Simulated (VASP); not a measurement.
# NaWO3 (P4/mmm) in VASP: notebook

Runs on NaWO3. Level: PBEsol. Tasks: single point.

Everything below comes from runs of VASP 6.6.1. Logs are shortened: lines on timing, memory, paths and dates and some standing lists are left out, and cuts for length are marked.

## Step 1: The cell of the first run

Symmetry: P4/mmm, No. 123, tetragonal system. Conventional cell: a = 3.735 Å, b = 3.735 Å, c = 3.792 Å, α = 90.00°, β = 90.00°, γ = 90.00°. Na (site symmetry 4/mmm) has 12 O at 2.64 to 2.66 Å and 8 W at 3.25 Å within 3.5 Å. Within 2.5 Å of W (site symmetry 4/mmm) lie 6 O at 1.87 to 1.90 Å. Within 2.5 Å of O (site symmetry 4/mmm) lie 2 W at 1.90 Å. Within 2.5 Å of O (site symmetry mmm) lie 2 W at 1.87 Å.

## Step 2: Single point, PBEsol (strain -0.030 along x and y, -0.015 along z)

Input file INCAR:

```
PREC = Accurate ; ENCUT = 520
EDIFF = 1E-7 ; ISMEAR = 0
SIGMA = 0.15 ; LREAL = F
LASPH = T ; NELM = 80
ALGO = Fast ; ISIF = 2
LWAVE = F ; LCHARG = F
GGA = PS ; NBANDS = 28
```

Input file KPOINTS:

```
Automatic mesh
0
Gamma
  12 12 12
```

Input file POSCAR:

```
NaWO3
1.0
    3.7345000000      0.0000000000      0.0000000000
    0.0000000000      3.7345000000      0.0000000000
    0.0000000000      0.0000000000      3.7922500000
Na W O
1 1 3
Direct
    0.0000000000      0.0000000000      0.0000000000
    0.5000000000      0.5000000000      0.5000000000
    0.5000000000      0.5000000000      0.0000000000
    0.0000000000      0.5000000000      0.5000000000
    0.5000000000      0.0000000000      0.5000000000
```

Potentials or basis: VASP PAW PBE potentials, release 64 (Na_pv, W_sv, O).

Run with:

```console
> cat potpaw_PBE.64/Na_pv/POTCAR potpaw_PBE.64/W_sv/POTCAR potpaw_PBE.64/O/POTCAR > POTCAR
> mpirun -np 1 vasp_std > vasp.out
```

OUTCAR:

```text
PREC = Accurate
   ENCUT = 520
   EDIFF = 1E-7
   ISMEAR = 0
   LREAL = F
   LASPH = T
   NELM = 80
   ISIF = 2
   GGA = PS

 ion  position               nearest neighbor table
   1  0.000  0.000  0.000-
   2  0.500  0.500  0.500-   4 1.87   5 1.87   5 1.87   4 1.87   3 1.90   3 1.90
   3  0.500  0.500  0.000-   2 1.90   2 1.90
   4  0.000  0.500  0.500-   2 1.87   2 1.87
   5  0.500  0.000  0.500-   2 1.87   2 1.87

  LATTYP: Found a simple tetragonal cell.
 ALAT       =     3.7345000000
 C/A-ratio  =     1.0154639175

  Lattice vectors:

 A1 = (   3.7345000000,   0.0000000000,   0.0000000000)
 A2 = (   0.0000000000,   3.7345000000,   0.0000000000)
 A3 = (   0.0000000000,   0.0000000000,   3.7922500000)

Analysis of symmetry for initial positions (statically):
=====================================================================
 Subroutine PRICEL returns:
 Original cell was already a primitive cell.

 Routine SETGRP: Setting up the symmetry group for a
 simple tetragonal supercell.

 Subroutine GETGRP returns: Found 16 space group operations
 (whereof 16 operations were pure point group operations)
 out of a pool of 16 trial point group operations.

The static configuration has the point symmetry D_4h.

Analysis of symmetry for dynamics (positions and initial velocities):
=====================================================================
 Subroutine PRICEL returns:
 Original cell was already a primitive cell.

 Routine SETGRP: Setting up the symmetry group for a
 simple tetragonal supercell.

 Subroutine GETGRP returns: Found 16 space group operations
 (whereof 16 operations were pure point group operations)
 out of a pool of 16 trial point group operations.

The dynamic configuration has the point symmetry D_4h.

 Subroutine INISYM returns: Found 16 space group operations
 (whereof 16 operations are pure point group operations),
 and found     1 'primitive' translations

----------------------------------------------------------------------------------------

                                     Primitive cell

  volume of cell :      52.8886

  direct lattice vectors                    reciprocal lattice vectors
     3.734500000  0.000000000  0.000000000     0.267773464  0.000000000  0.000000000
     0.000000000  3.734500000  0.000000000     0.000000000  0.267773464  0.000000000
     0.000000000  0.000000000  3.792250000     0.000000000  0.000000000  0.263695695

  length of vectors
     3.734500000  3.734500000  3.792250000     0.267773464  0.267773464  0.263695695

  position of ions in fractional coordinates (direct lattice)
     0.000000000  0.000000000  0.000000000
     0.500000000  0.500000000  0.500000000
     0.500000000  0.500000000  0.000000000
     0.000000000  0.500000000  0.500000000
     0.500000000  0.000000000  0.500000000

  ion indices of the primitive-cell ions
   primitive index   ion index
                 1           1
                 2           2
                 3           3
                 4           4
                 5           5

----------------------------------------------------------------------------------------

 KPOINTS: Automatic mesh

Automatic generation of k-mesh.
 Grid dimensions read from file:
 generate k-points for:   12   12   12

 Generating k-lattice:

  Cartesian coordinates                     Fractional coordinates (reciprocal lattice)
     0.022314455  0.000000000  0.000000000     0.083333333  0.000000000  0.000000000
     0.000000000  0.022314455  0.000000000     0.000000000  0.083333333  0.000000000
     0.000000000  0.000000000  0.021974641     0.000000000  0.000000000  0.083333333

  Length of vectors
     0.022314455  0.022314455  0.021974641

  Shift w.r.t. Gamma in fractional coordinates (k-lattice)
     0.000000000  0.000000000  0.000000000

 Subroutine IBZKPT returns following result:
 ===========================================

 Found    196 irreducible k-points:

 Following reciprocal coordinates:
            Coordinates               Weight
  0.000000  0.000000  0.000000      1.000000
  0.083333  0.000000  0.000000      4.000000
  0.166667  0.000000  0.000000      4.000000
  0.250000  0.000000  0.000000      4.000000
  0.333333  0.000000  0.000000      4.000000
  0.416667  0.000000  0.000000      4.000000
[... 16 lines left out ...]
  0.333333  0.333333  0.000000      4.000000
  0.416667  0.333333  0.000000      8.000000
 [... further k-points ...]
   k-points           NKPTS =    196   k-points in BZ     NKDIM =    196   number of bands    NBANDS=     28
   number of dos      NEDOS =    301   number of ions     NIONS =      5
   total plane-waves  NPLWV =  21952
   dimension x,y,z NGX =    28 NGY =   28 NGZ =   28
   dimension x,y,z NGXF=    56 NGYF=   56 NGZF=   56
   ions per type =               1   1   3
   NGX,Y,Z   is equivalent  to a cutoff of  12.46, 12.46, 12.27 a.u.
   NGXF,Y,Z  is equivalent  to a cutoff of  24.93, 24.93, 24.55 a.u.
 SYSTEM =  unknown system
   PREC   = accura    normal or accurate (medium, high low for compatibility)
   ISTART =      0    job   : 0-new  1-cont  2-samecut
   ICHARG =      2    charge: 1-file 2-atom 10-const
   ISPIN  =      1    spin polarized calculation?
   LNONCOLLINEAR =      F non collinear calculations
   LSORBIT =      F    spin-orbit coupling
   LASPH  =      T    aspherical Exc in radial PAW
   ENCUT  =  520.0 eV  38.22 Ry    6.18 a.u.   6.94  6.94  7.05*2*pi/ulx,y,z
   NELM   =     80;   NELMIN=  2; NELMDL= -5     # of ELM steps
   EDIFF  = 0.1E-06   stopping-criterion for ELM
   LREAL  =      F    real-space projection
   EDIFFG = 0.1E-05   stopping-criterion for IOM
   NSW    =      0    number of steps for IOM
   IBRION =     -1    ionic relax: 0-MD 1-quasi-New 2-CG
   NFREE  =      0    steps in history (QN), initial steepest desc. (CG)
   ISIF   =      2    stress and relaxation
   ISYM   =      2    0-nonsym 1-usesym 2-fastsym
   POTIM  = 0.5000    time-step for ionic-motion
   TEBEG  =    0.0;   TEEND  =   0.0 temperature during run
   PSTRESS=    0.0 pullay stress
   NELECT =      39.0000    total number of electrons
   NUPDOWN=      -1.0000    fix difference up-down
   EMIN   =  10.00;   EMAX   =-10.00  energy-range for DOS
   EFERMI =   0.00;   METHOD = LEGACY
   ISMEAR =     0;   SIGMA  =   0.15  broadening in eV -4-tet -1-fermi 0-gaus
   EFERMI_NEDOS =   21; number of points for ismear=-14 and -15
   IALGO  =     68    algorithm
   IMIX   =      4    mixing-type and parameters
     AMIX     =   0.40;   BMIX     =  1.00
     AMIX_MAG =   1.60;   BMIX_MAG =  1.00
  volume/ion in A,a.u.               =      10.58        71.38
  Fermi-wavevector in a.u.,A,eV,Ry     =   1.479026  2.794953 29.762978  2.187517
  Thomas-Fermi vector in A             =   2.593234
   LORBIT       =      0    0 simple, 1 ext, 2 COOP (PROOUT), +10 PAW based schemes
   GGA     = PS    functional components
   LHFCALC =     F    Hartree Fock is set to
   AEXX    =    0.0000 exact exchange contribution
   IVDW    =     0    specifies the selected vdW correction
   LEPSILON=     F    determine dielectric tensor
   LRPA    =     F    only Hartree local field effects (RPA)
 non-spin polarized calculation
 RMM-DIIS sequential band-by-band and
 Gauss-broadening in eV      SIGMA  =   0.15
  energy-cutoff  :      520.00
  volume of cell :       52.89
 maximum number of plane-waves:      1446
 NGX is ok and might be reduce to    28
   NGX = 13   NGY = 13   NGZ = 15

 number of electron      38.9999959 magnetization

 Free energy of the ion-electron system (eV)
  ---------------------------------------------------
  ext. energy  EPLUGINS =         0.00000000
  ---------------------------------------------------
  free energy    TOTEN  =       -41.15835428 eV

  energy without entropy =      -41.15074800  energy(sigma->0) =      -41.15455114

 E-fermi :   7.2673     XC(G=0): -11.5235

 val. band max:        7.2450571776   @ k =   0.1667   0.1667   0.3333
 cond. band min:       7.2697816741   @ k =   0.1667   0.1667   0.4167
 fundamental gap:      0.0247244965
 Fermi energy:         7.2673302844

 k-point     1 :       0.0000    0.0000    0.0000
  band No.  band energies     occupation
      1     -68.8035      2.00000
      2     -33.2650      2.00000
      3     -33.2650      2.00000
      4     -33.2136      2.00000
      5     -17.5346      2.00000
      6     -17.5278      2.00000
[... 20 lines left out ...]
     27      15.5181      0.00000
     28      19.4765      0.00000

 k-point     2 :       0.0833    0.0000    0.0000
  band No.  band energies     occupation
      1     -68.8034      2.00000
      2     -33.2733      2.00000
      3     -33.2646      2.00000
      4     -33.2132      2.00000
      5     -17.5344      2.00000
      6     -17.5326      2.00000
[... 20 lines left out ...]
     27      15.6389      0.00000
     28      19.3901      0.00000

 k-point     3 :       0.1667    0.0000    0.0000
  band No.  band energies     occupation
      1     -68.8032      2.00000
      2     -33.2958      2.00000
      3     -33.2636      2.00000
      4     -33.2121      2.00000
      5     -17.5456      2.00000
      6     -17.5340      2.00000
[... 20 lines left out ...]
     27      16.0050      0.00000
     28      19.2905      0.00000

 k-point     4 :       0.2500    0.0000    0.0000
  band No.  band energies     occupation
      1     -68.8030      2.00000
      2     -33.3263      2.00000
      3     -33.2621      2.00000
      4     -33.2106      2.00000
      5     -17.5629      2.00000
      6     -17.5334      2.00000
[... 578 lines left out ...]
     27      16.7852      0.00000
     28      17.3545      0.00000

 k-point    23 :       0.3333    0.3333    0.0000
  band No.  band energies     occupation
      1     -68.8020      2.00000
      2     -33.3522      2.00000
      3     -33.3518      2.00000
      4     -33.2048      2.00000
      5     -17.5628      2.00000
      6     -17.5520      2.00000
[... 20 lines left out ...]
     27      16.9644      0.00000
     28      17.2486      0.00000

 k-point    24 :       0.4167    0.3333    0.0000
  band No.  band energies     occupation
      1     -68.8018      2.00000
      2     -33.3739      2.00000
      3     -33.3508      2.00000
      4     -33.2038      2.00000
      5     -17.5657      2.00000
      6     -17.5517      2.00000
[... 20 lines left out ...]
     27      16.9693      0.00000
     28      17.5565      0.00000

 [... further k-points ...]

------------------------ aborting loop because EDIFF is reached ----------------------------------------

  FORCE on cell =-STRESS in cart. coord.  units (eV):
  Direction    XX          YY          ZZ          XY          YZ          ZX
  --------------------------------------------------------------------------------------
  -------------------------------------------------------------------------------------
  Total       10.5496179     10.5496179      7.3821566      0.0000000      0.0000000      0.0000000
  in kB      319.5842927    319.5842927    223.6309691      0.0000000      0.0000000      0.0000000
  external PRESSURE =     287.5998515 kB  Pullay stress =       0.0000000 kB

 VOLUME and BASIS-vectors are now :
 -----------------------------------------------------------------------------
  energy-cutoff  :      520.00
  volume of cell :       52.89
      direct lattice vectors                 reciprocal lattice vectors
     3.734500000  0.000000000  0.000000000     0.267773464  0.000000000  0.000000000
     0.000000000  3.734500000  0.000000000     0.000000000  0.267773464  0.000000000
     0.000000000  0.000000000  3.792250000     0.000000000  0.000000000  0.263695695

 POSITION                                       TOTAL-FORCE (eV/Angst)
 -----------------------------------------------------------------------------------
      0.00000      0.00000      0.00000         0.000000      0.000000      0.000000
      1.86725      1.86725      1.89613         0.000000      0.000000      0.000000
      1.86725      1.86725      0.00000         0.000000      0.000000      0.000000
      0.00000      1.86725      1.89613         0.000000      0.000000      0.000000
      1.86725      0.00000      1.89613         0.000000      0.000000      0.000000
 -----------------------------------------------------------------------------------
    total drift:                                0.000000      0.000000      0.000000

  FREE ENERGIE OF THE ION-ELECTRON SYSTEM (eV)
  ---------------------------------------------------
  free  energy   TOTEN  =       -41.1583542850 eV

  energy  without entropy=      -41.1507480037  energy(sigma->0) =      -41.15455114
```

It took 4.3 min on 1 thread of Oxide Virtual Turin-like, shared host; peak memory 0.32 GiB.

Results:

```
Free energy            : -41.1584 eV
Pressure               : 28.8 GPa
Band gap on the k mesh : zero (an odd number of electrons rules out a gap without spin polarisation)
```

Stress tensor (GPa, compression positive):
```
31.96  0.00  0.00
 0.00 31.96  0.00
 0.00  0.00 22.36
```

Levels at points of the mesh, in eV from the Fermi level:
```csv
k point,band 17,band 18,band 19,band 20,band 21,band 22
"(0.00, 0.00, 0.00)",-4.16,-4.14,-4.14,-1.79,-1.79,-1.79
"(0.50, 0.00, 0.00)",-5.13,-4.29,-4.24,-1.68,1.94,1.95
"(0.50, 0.50, 0.00)",-5.52,-5.07,-3.34,2.00,2.00,3.54
"(0.00, 0.00, 0.50)",-5.17,-4.29,-4.29,-1.69,1.70,1.70
"(0.50, 0.00, 0.50)",-5.63,-5.03,-3.33,1.75,1.98,3.38
"(0.50, 0.50, 0.50)",-3.32,-3.31,-3.31,3.43,3.43,3.58
```

Caveat: the cell differs from its parent crystal (strain -0.030 along x and y, -0.015 along z); the stress differs along the axes, from 22 to 32 GPa; the PAW data sets were made with another functional, which shifts forces and pressure a little; spin-orbit coupling is left out, which moves the levels of the heavy elements; an odd number of electrons without spin polarisation forces a metal; a magnetic or distorted state may lie lower.

## Step 3: Single point, PBEsol (strain -0.030 along x and y, +0.000 along z)

Input file INCAR:

```
SYSTEM = NaWO3
  PREC = Accurate
  ENCUT = 520
  EDIFF = 1E-7
  ISMEAR = 0
  SIGMA = 0.15
  LREAL = .FALSE.
  LASPH = .TRUE.
  NELM = 60
  ALGO = Fast
  ISIF = 2
  LWAVE = .FALSE.
  LCHARG = .FALSE.
  GGA = PS
  NBANDS = 28
```

Input file KPOINTS:

```
Automatic mesh
0
G
  12 12 12
  0 0 0
```

Edit POSCAR of step 2 so:

```diff
@@ -4,3 +4,3 @@
     0.0000000000      3.7345000000      0.0000000000
-    0.0000000000      0.0000000000      3.7922500000
+    0.0000000000      0.0000000000      3.8500000000
 Na W O
```

Potentials or basis: VASP PAW PBE potentials, release 64 (Na_pv, W_sv, O).

Run with:

```console
> cat potpaw_PBE.64/Na_pv/POTCAR potpaw_PBE.64/W_sv/POTCAR potpaw_PBE.64/O/POTCAR > POTCAR
> mpirun -np 1 vasp_std > vasp.out
```

Wall time 5.2 min (1 thread of Oxide Virtual Turin-like, shared host); peak memory 0.32 GiB.

The run converged. Its results:

| Item | Value |
| --- | --- |
| Free energy | -41.2464 eV |
| Pressure | 24.1 GPa |
| Band gap on the k mesh | zero (an odd number of electrons rules out a gap without spin polarisation) |

Stress tensor (GPa, compression positive):
```
29.94  0.00  0.00
 0.00 29.94  0.00
 0.00  0.00 12.39
```

Levels at points of the mesh, in eV from the Fermi level:
| k point | band 17 | band 18 | band 19 | band 20 | band 21 | band 22 |
| --- | --- | --- | --- | --- | --- | --- |
| (0.00, 0.00, 0.00) | -4.10 | -4.06 | -4.06 | -1.74 | -1.74 | -1.74 |
| (0.50, 0.00, 0.00) | -5.00 | -4.23 | -4.13 | -1.63 | 1.98 | 2.00 |
| (0.50, 0.50, 0.00) | -5.32 | -5.03 | -3.28 | 2.05 | 2.05 | 3.58 |
| (0.00, 0.00, 0.50) | -5.09 | -4.23 | -4.23 | -1.65 | 1.53 | 1.53 |
| (0.50, 0.00, 0.50) | -5.55 | -4.99 | -3.26 | 1.58 | 2.02 | 3.28 |
| (0.50, 0.50, 0.50) | -3.26 | -3.23 | -3.23 | 3.33 | 3.33 | 3.62 |

Caveat: the cell differs from its parent crystal (strain -0.030 along x and y, +0.000 along z); the stress differs along the axes, from 12 to 30 GPa; the PAW data sets were made with another functional, which shifts forces and pressure a little; spin-orbit coupling is left out, which moves the levels of the heavy elements; an odd number of electrons without spin polarisation forces a metal; a magnetic or distorted state may lie lower.

## Step 4: Single point, PBEsol (strain -0.015 along x and y, -0.030 along z)

Input file INCAR:

```
SYSTEM = NaWO3
ALGO = Fast
EDIFF = 1E-6
ENCUT = 520
GGA = PS
ISIF = 2
ISMEAR = 0
LASPH = .TRUE.
LCHARG = .FALSE.
LREAL = .FALSE.
LWAVE = .FALSE.
NBANDS = 28
NELM = 80
PREC = Accurate
SIGMA = 0.15
```

Input file KPOINTS:

```
k-points
0
G
  12 12 12
  0 0 0
```

Edit POSCAR of step 3 so:

```diff
@@ -2,5 +2,5 @@
 1.0
-    3.7345000000      0.0000000000      0.0000000000
-    0.0000000000      3.7345000000      0.0000000000
-    0.0000000000      0.0000000000      3.8500000000
+    3.7922500000      0.0000000000      0.0000000000
+    0.0000000000      3.7922500000      0.0000000000
+    0.0000000000      0.0000000000      3.7345000000
 Na W O
```

Run with:

```console
> cat potpaw_PBE.64/Na_pv/POTCAR potpaw_PBE.64/W_sv/POTCAR potpaw_PBE.64/O/POTCAR > POTCAR
> mpirun -np 1 vasp_std > vasp.out
```

Wall time 3.9 min (1 thread of Oxide Virtual Turin-like, shared host); peak memory 0.32 GiB.

Results (log left out):

- Free energy: -41.2927 eV
- Pressure: 23.6 GPa
- Band gap on the k mesh: zero (an odd number of electrons rules out a gap without spin polarisation)

Stress tensor (GPa, compression positive):
```
20.47  0.00  0.00
 0.00 20.47  0.00
 0.00  0.00 29.97
```

Levels at points of the mesh, in eV from the Fermi level:
| k point | band 17 | band 18 | band 19 | band 20 | band 21 | band 22 |
| --- | --- | --- | --- | --- | --- | --- |
| (0.00, 0.00, 0.00) | -4.11 | -4.11 | -4.09 | -1.76 | -1.75 | -1.75 |
| (0.50, 0.00, 0.00) | -5.06 | -4.25 | -4.20 | -1.65 | 1.73 | 1.74 |
| (0.50, 0.50, 0.00) | -5.59 | -5.00 | -3.27 | 1.77 | 1.77 | 3.24 |
| (0.00, 0.00, 0.50) | -5.02 | -4.21 | -4.21 | -1.65 | 1.98 | 1.98 |
| (0.50, 0.00, 0.50) | -5.45 | -5.04 | -3.28 | 1.79 | 2.02 | 3.40 |
| (0.50, 0.50, 0.50) | -3.26 | -3.26 | -3.24 | 3.29 | 3.45 | 3.45 |

Caveat: the cell differs from its parent crystal (strain -0.015 along x and y, -0.030 along z); the stress differs along the axes, from 20 to 30 GPa; the PAW data sets were made with another functional, which shifts forces and pressure a little; spin-orbit coupling is left out, which moves the levels of the heavy elements; an odd number of electrons without spin polarisation forces a metal; a magnetic or distorted state may lie lower.

## Step 5: The runs side by side

| cell | further INCAR settings | gap on the mesh (eV) | pressure (GPa) |
| --- | --- | --- | --- |
| a = 3.735, b = 3.735, c = 3.792 Å, 5 atoms | ALGO = Fast; EDIFF = 1e-07; NBANDS = 28 | none | 28.8 |
| a = 3.735, b = 3.735, c = 3.850 Å, 5 atoms | ALGO = Fast; EDIFF = 1e-07; NBANDS = 28 | none | 24.1 |
| a = 3.792, b = 3.792, c = 3.735 Å, 5 atoms | ALGO = Fast; EDIFF = 1e-06; NBANDS = 28 | none | 23.6 |

Alike in all rows: task single point; level PBEsol; potentials or basis VASP PAW PBE potentials, release 64 (Na_pv, W_sv, O); no spin polarisation; k mesh 12 × 12 × 12; cutoff (eV) 520; smearing gaussian 0.15 eV.

Caveats: the PAW data sets were made with another functional, which shifts forces and pressure a little; spin-orbit coupling is left out, which moves the levels of the heavy elements; an odd number of electrons without spin polarisation forces a metal; a magnetic or distorted state may lie lower; the stress differs along the axes, from 22 to 32 GPa (at least some runs); the stress differs along the axes, from 12 to 30 GPa (at least some runs); the stress differs along the axes, from 20 to 30 GPa (at least some runs).

Absolute energies hang on the potentials; compare differences alone.

The gap in the log of VASP goes by the Fermi energy; the results here count the filled bands.